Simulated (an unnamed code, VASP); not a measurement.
# PbF4: VASP beside the unnamed code, part 2 of 2

One calculation is typed for both programs; each brings its own data sets. How far apart do they land? Of the first pair: The structure shown is the end of the unnamed-code relaxation below.

VASP 6.6.1 and the unnamed code.

So far: The starting structure; the unnamed code: relaxation, PBE; VASP: single point, PBE, pair 1; Side by side; the unnamed code: single point, PBE, pair 2.

**6. VASP: single point, PBE, pair 2**

Level of this step: PBE; plane waves and PAW (Pb_d, F) (VASP).

The same cell, functional and mesh now go to VASP, with its own data sets.

Contents of INCAR:

```
SYSTEM = PbF4
PREC = Accurate
ENCUT = 520
EDIFF = 1E-06
NELM = 120
ISMEAR = 0
SIGMA = 0.01
LREAL = .FALSE.
ALGO = Normal
GGA = PE
NBANDS = 27
LORBIT = 11
LWAVE = .FALSE.
LCHARG = .FALSE.
ISIF = 2
LASPH = .TRUE.
GGA_COMPAT = .FALSE.
EFERMI = MIDGAP
KPAR = 2
```

Contents of POSCAR:

```
PbF4
1.0
    4.2098875262      0.0000000000      0.0000000000
    4.2098875262      4.2098875262      0.0000000000
    0.0000000000      0.0000000000     18.9600000000
Pb F
1 4
Direct
    0.0000000000      0.0000000000      0.5000000000
    0.5000000000      0.5000000000      0.5000000000
    0.5000000000      0.0000000000      0.5000000000
    0.0000000000      0.0000000000      0.6044207312
    0.0000000000      0.0000000000      0.3955792688
```

Contents of KPOINTS:

```
Automatic mesh
0
Gamma
9 9 1
0 0 0
```

The projector-augmented-wave data sets are Pb_d and F (PBE family, release 64).

Launch:

```
$ mpirun -np 2 vasp_std
```

Numbers of over 12 decimals in the logs are rounded to 6 here.

Output:

```text
[... set-up lines as in an earlier step ...]
 entering main loop
       N       E                     dE             d eps       ncg     rms          rms(c)
DAV:   1     0.495579619565E+03    0.49558E+03   -0.17980E+04   834   0.125E+03
DAV:   2     0.522661424058E+02   -0.44331E+03   -0.43214E+03  1090   0.345E+02
DAV:   3    -0.203496445369E+02   -0.72616E+02   -0.72322E+02   920   0.172E+02
DAV:   4    -0.228155857865E+02   -0.24659E+01   -0.24603E+01  1059   0.424E+01
[...]
DAV:  16    -0.197027605461E+02   -0.98593E-05   -0.41763E-06   799   0.133E-02    0.201E-03
DAV:  17    -0.197027575415E+02    0.30046E-05   -0.70274E-07   737   0.644E-03    0.961E-04
DAV:  18    -0.197027570377E+02    0.50379E-06   -0.49817E-07   669   0.659E-03
   1 F= -.19702757E+02 E0= -.19702757E+02  d E =0.000000E+00
```

Hardware: 2 MPI ranks of AMD EPYC 9R14 (Zen 4), shared host.

Parts of OUTCAR (step 6):

```text
  Total        4.8915286      4.8915286      0.7919468      0.0000000     -0.0000000      0.0000000
  in kB       23.3225408     23.3225408      3.7759590      0.0000000     -0.0000000      0.0000000
  external PRESSURE =      16.8070136 kB  Pullay stress =       0.0000000 kB

 POSITION                                       TOTAL-FORCE (eV/Angst)
 -----------------------------------------------------------------------------------
      0.00000      0.00000      9.48000        -0.000000      0.000000      0.000000
      4.20989      2.10494      9.48000        -0.000000      0.000000      0.000000
      2.10494      0.00000      9.48000        -0.000000      0.000000      0.000000
      0.00000      0.00000     11.45982        -0.000000      0.000000      0.247924
      0.00000      0.00000      7.50018         0.000000     -0.000000     -0.247924
 -----------------------------------------------------------------------------------
    total drift:                                0.000000      0.000000     -0.000000

  FREE ENERGIE OF THE ION-ELECTRON SYSTEM (eV)
  ---------------------------------------------------
  free  energy   TOTEN  =       -19.7027570377 eV

  energy  without entropy=      -19.7027570377  energy(sigma->0) =      -19.70275704

[... 1 part as in an earlier step ...]

[... 2 further parts left out ...]
[key lines of the parts left out:]
E-fermi :  -7.0521
```

**7. Side by side**

What differs besides the data sets and the points named for the pairs above, as far as they apply: fixed occupations in the unnamed code, narrow Gaussian smearing in VASP. Total energies have different zeros and are not compared.

Compared:

| quantity | unnamed code | VASP | difference |
| --- | --- | --- | --- |
| gap on the k mesh (eV) | 2.827 | 2.792 | +0.035 |

A gap on the mesh is an upper bound, since the band edges may lie between its points; neither run holds spin-orbit coupling, which can move the band edges of a compound of Pb. Where the cell holds vacuum, a pressure given here is an average over it and none of the material.

**8. The unnamed code: single point, PBE, pair 3**

With cell and atoms fixed, the geometry can't cause a difference; cores, projectors, grids and the points listed under the comparison can.

The cell is taken from a series of runs on this material, whose earlier steps may have relaxed, scaled, displaced or heated it; both programs get it as it stands.

Contents of input.yaml:

```yaml
crystal:
  lattice:
    - [4.3852995065, 0.0, 0.0]
    - [4.3852995065, 4.3852995065, 0.0]
    - [0.0, 0.0, 18.96]
  atoms:
    - { symbol: Pb, position: [0.0, 0.0, 0.5] }
    - { symbol: F, position: [0.5, 0.5, 0.5] }
    - { symbol: F, position: [0.5, 0.0, 0.5] }
    - { symbol: F, position: [0.0, 0.0, 0.6044207312] }
    - { symbol: F, position: [0.0, 0.0, 0.3955792688] }
kpoints:
  mp_grid: { grid: [9, 9, 1] }
scf:
  occupations: { method: fixed }
hamiltonian:
  xc: pbe
  pseudopotentials: { kind: paw }
output:
  optics:
    e_range: [0, 15]
    de: 0.05
    sigma: 0.15
    nscf_kmesh: { grid: [12, 12, 1] }
    bands: { spectra_wanted_up_to: 15 }
```

Launch:

```
$ dft run input.yaml --threads 4 --pin off --max-ram 8192MiB --backend cpu --events-out ev --progress --plain --runs-dir out
```

Output:

```text
[...]
Crystal: 5 atoms, lattice volume = 364.617 Å³
Basis set: ecut = 420 eV, 7215 PW (Γ)
Bands: 26, of which v1, the nominal top of the filled ones, is band 21 counted from 1 (20 counted from 0)
Symmetry: 16 space group operations
[...]
k-points: 15 of 81
[...]
--- Band table (eV; the first three rows and the last of 15) ---
  k-point 0: bands = [... 17 lower, -8.3094, -8.3094, -8.1937, -8.1937, -5.4367, 1.2904, 1.4352, 2.5478, ... 1 higher]
  k-point 1: bands = [... 17 lower, -8.3204, -8.3099, -8.1927, -8.1720, -5.3443, 1.3747, 1.5047, 2.6046, ... 1 higher]
  k-point 2: bands = [... 17 lower, -8.3484, -8.3118, -8.1903, -8.1214, -5.0555, 1.5820, 1.6234, 2.5710, ... 1 higher]
  k-point 14: bands = [... 17 lower, -8.4646, -8.2989, -8.0310, -8.0297, -2.9663, 0.6757, 0.7003, 2.9516, ... 1 higher]
[key lines of the parts left out:]
SCF converged after 9 iterations
Free energy (F): -15137.866480 eV
Fermi energy:    -8.029708 eV
```

It took 18 s on 4 threads of Intel Xeon Platinum 8488C (Sapphire Rapids), shared host; peak memory 1.3 GiB.

**9. VASP: single point, PBE, pair 3**

The same cell, functional and mesh now go to VASP, with its own data sets.

INCAR is that of step 6.

Edit POSCAR of step 6 so:

```diff
@@ -2,4 +2,4 @@
 1.0
-    4.2098875262      0.0000000000      0.0000000000
-    4.2098875262      4.2098875262      0.0000000000
+    4.3852995065      0.0000000000      0.0000000000
+    4.3852995065      4.3852995065      0.0000000000
     0.0000000000      0.0000000000     18.9600000000
```

KPOINTS is that of step 6.

Launch:

```
$ mpirun -np 2 vasp_std
```

Output:

```text
[... set-up lines as in an earlier step ...]
 entering main loop
       N       E                     dE             d eps       ncg     rms          rms(c)
DAV:   1     0.478130319861E+03    0.47813E+03   -0.17536E+04   866   0.122E+03
DAV:   2     0.535507761609E+02   -0.42458E+03   -0.41330E+03  1104   0.335E+02
DAV:   3    -0.205100746827E+02   -0.74061E+02   -0.73765E+02   936   0.166E+02
DAV:   4    -0.230417447945E+02   -0.25317E+01   -0.25262E+01  1091   0.422E+01
[...]
DAV:  16    -0.199078081527E+02   -0.13550E-04   -0.35547E-06   806   0.161E-02    0.132E-03
DAV:  17    -0.199078065690E+02    0.15837E-05   -0.64457E-07   716   0.580E-03    0.698E-04
DAV:  18    -0.199078062036E+02    0.36541E-06   -0.25832E-07   682   0.296E-03
   1 F= -.19907806E+02 E0= -.19907806E+02  d E =0.000000E+00
```

Parts of OUTCAR (step 9):

```text
  Total        0.0093238      0.0093238      0.2922891      0.0000000     -0.0000000     -0.0000000
  in kB        0.0409702      0.0409702      1.2843588      0.0000000     -0.0000000     -0.0000000
  external PRESSURE =       0.4554331 kB  Pullay stress =       0.0000000 kB

 POSITION                                       TOTAL-FORCE (eV/Angst)
 -----------------------------------------------------------------------------------
      0.00000      0.00000      9.48000         0.000000     -0.000000      0.000000
      4.38530      2.19265      9.48000         0.000000     -0.000000      0.000000
      2.19265      0.00000      9.48000         0.000000     -0.000000      0.000000
      0.00000      0.00000     11.45982         0.000000     -0.000000      0.121448
      0.00000      0.00000      7.50018        -0.000000      0.000000     -0.121448
 -----------------------------------------------------------------------------------
    total drift:                                0.000000     -0.000000      0.000000

  FREE ENERGIE OF THE ION-ELECTRON SYSTEM (eV)
  ---------------------------------------------------
  free  energy   TOTEN  =       -19.9078062036 eV

  energy  without entropy=      -19.9078062036  energy(sigma->0) =      -19.90780620

[... 1 part as in an earlier step ...]

[... 2 further parts left out ...]
[key lines of the parts left out:]
E-fermi :  -7.3297
```

**10. Differences**

Both answers:

| quantity | unnamed code | VASP | difference |
| --- | --- | --- | --- |
| gap on the k mesh (eV) | 2.593 | 2.560 | +0.033 |

A gap on the mesh is an upper bound, since the band edges may lie between its points; neither run holds spin-orbit coupling, which can move the band edges of a compound of Pb. Where the cell holds vacuum, a pressure given here is an average over it and none of the material.

**11. Results**

* r.m.s. force difference (single point, PBE, pair 1): 44 meV/Å
* difference in gap on the k mesh (single point, PBE, pair 2): 0.035 eV
* difference in gap on the k mesh (single point, PBE, pair 3): 0.033 eV

The r.m.s. force difference is 44 meV/Å (single point, PBE, pair 1), beyond the 12 meV/Å picked in this series as the mark of a large difference. What causes the difference of the single point, PBE, pair 1 pair stays open here. 2 further pairs of this series are not shown here. How closely two codes agree says nothing of how well the functional describes the real material.

[Lines on the potential files, build, host, timing and source positions are cut from VASP's logs without a mark.]

[Logs are printed without paths, hosts, clocks, repeated set-up lines and the standing remarks that a program may print on its own settings, such as how far it seeks lower states.]

[Hosts, paths, dates, database ids (printed as entryN), source tags and the programs' standing remarks are cut or masked in the printed files.]

[VASP runs that did not converge can be left out without a line of their own.]
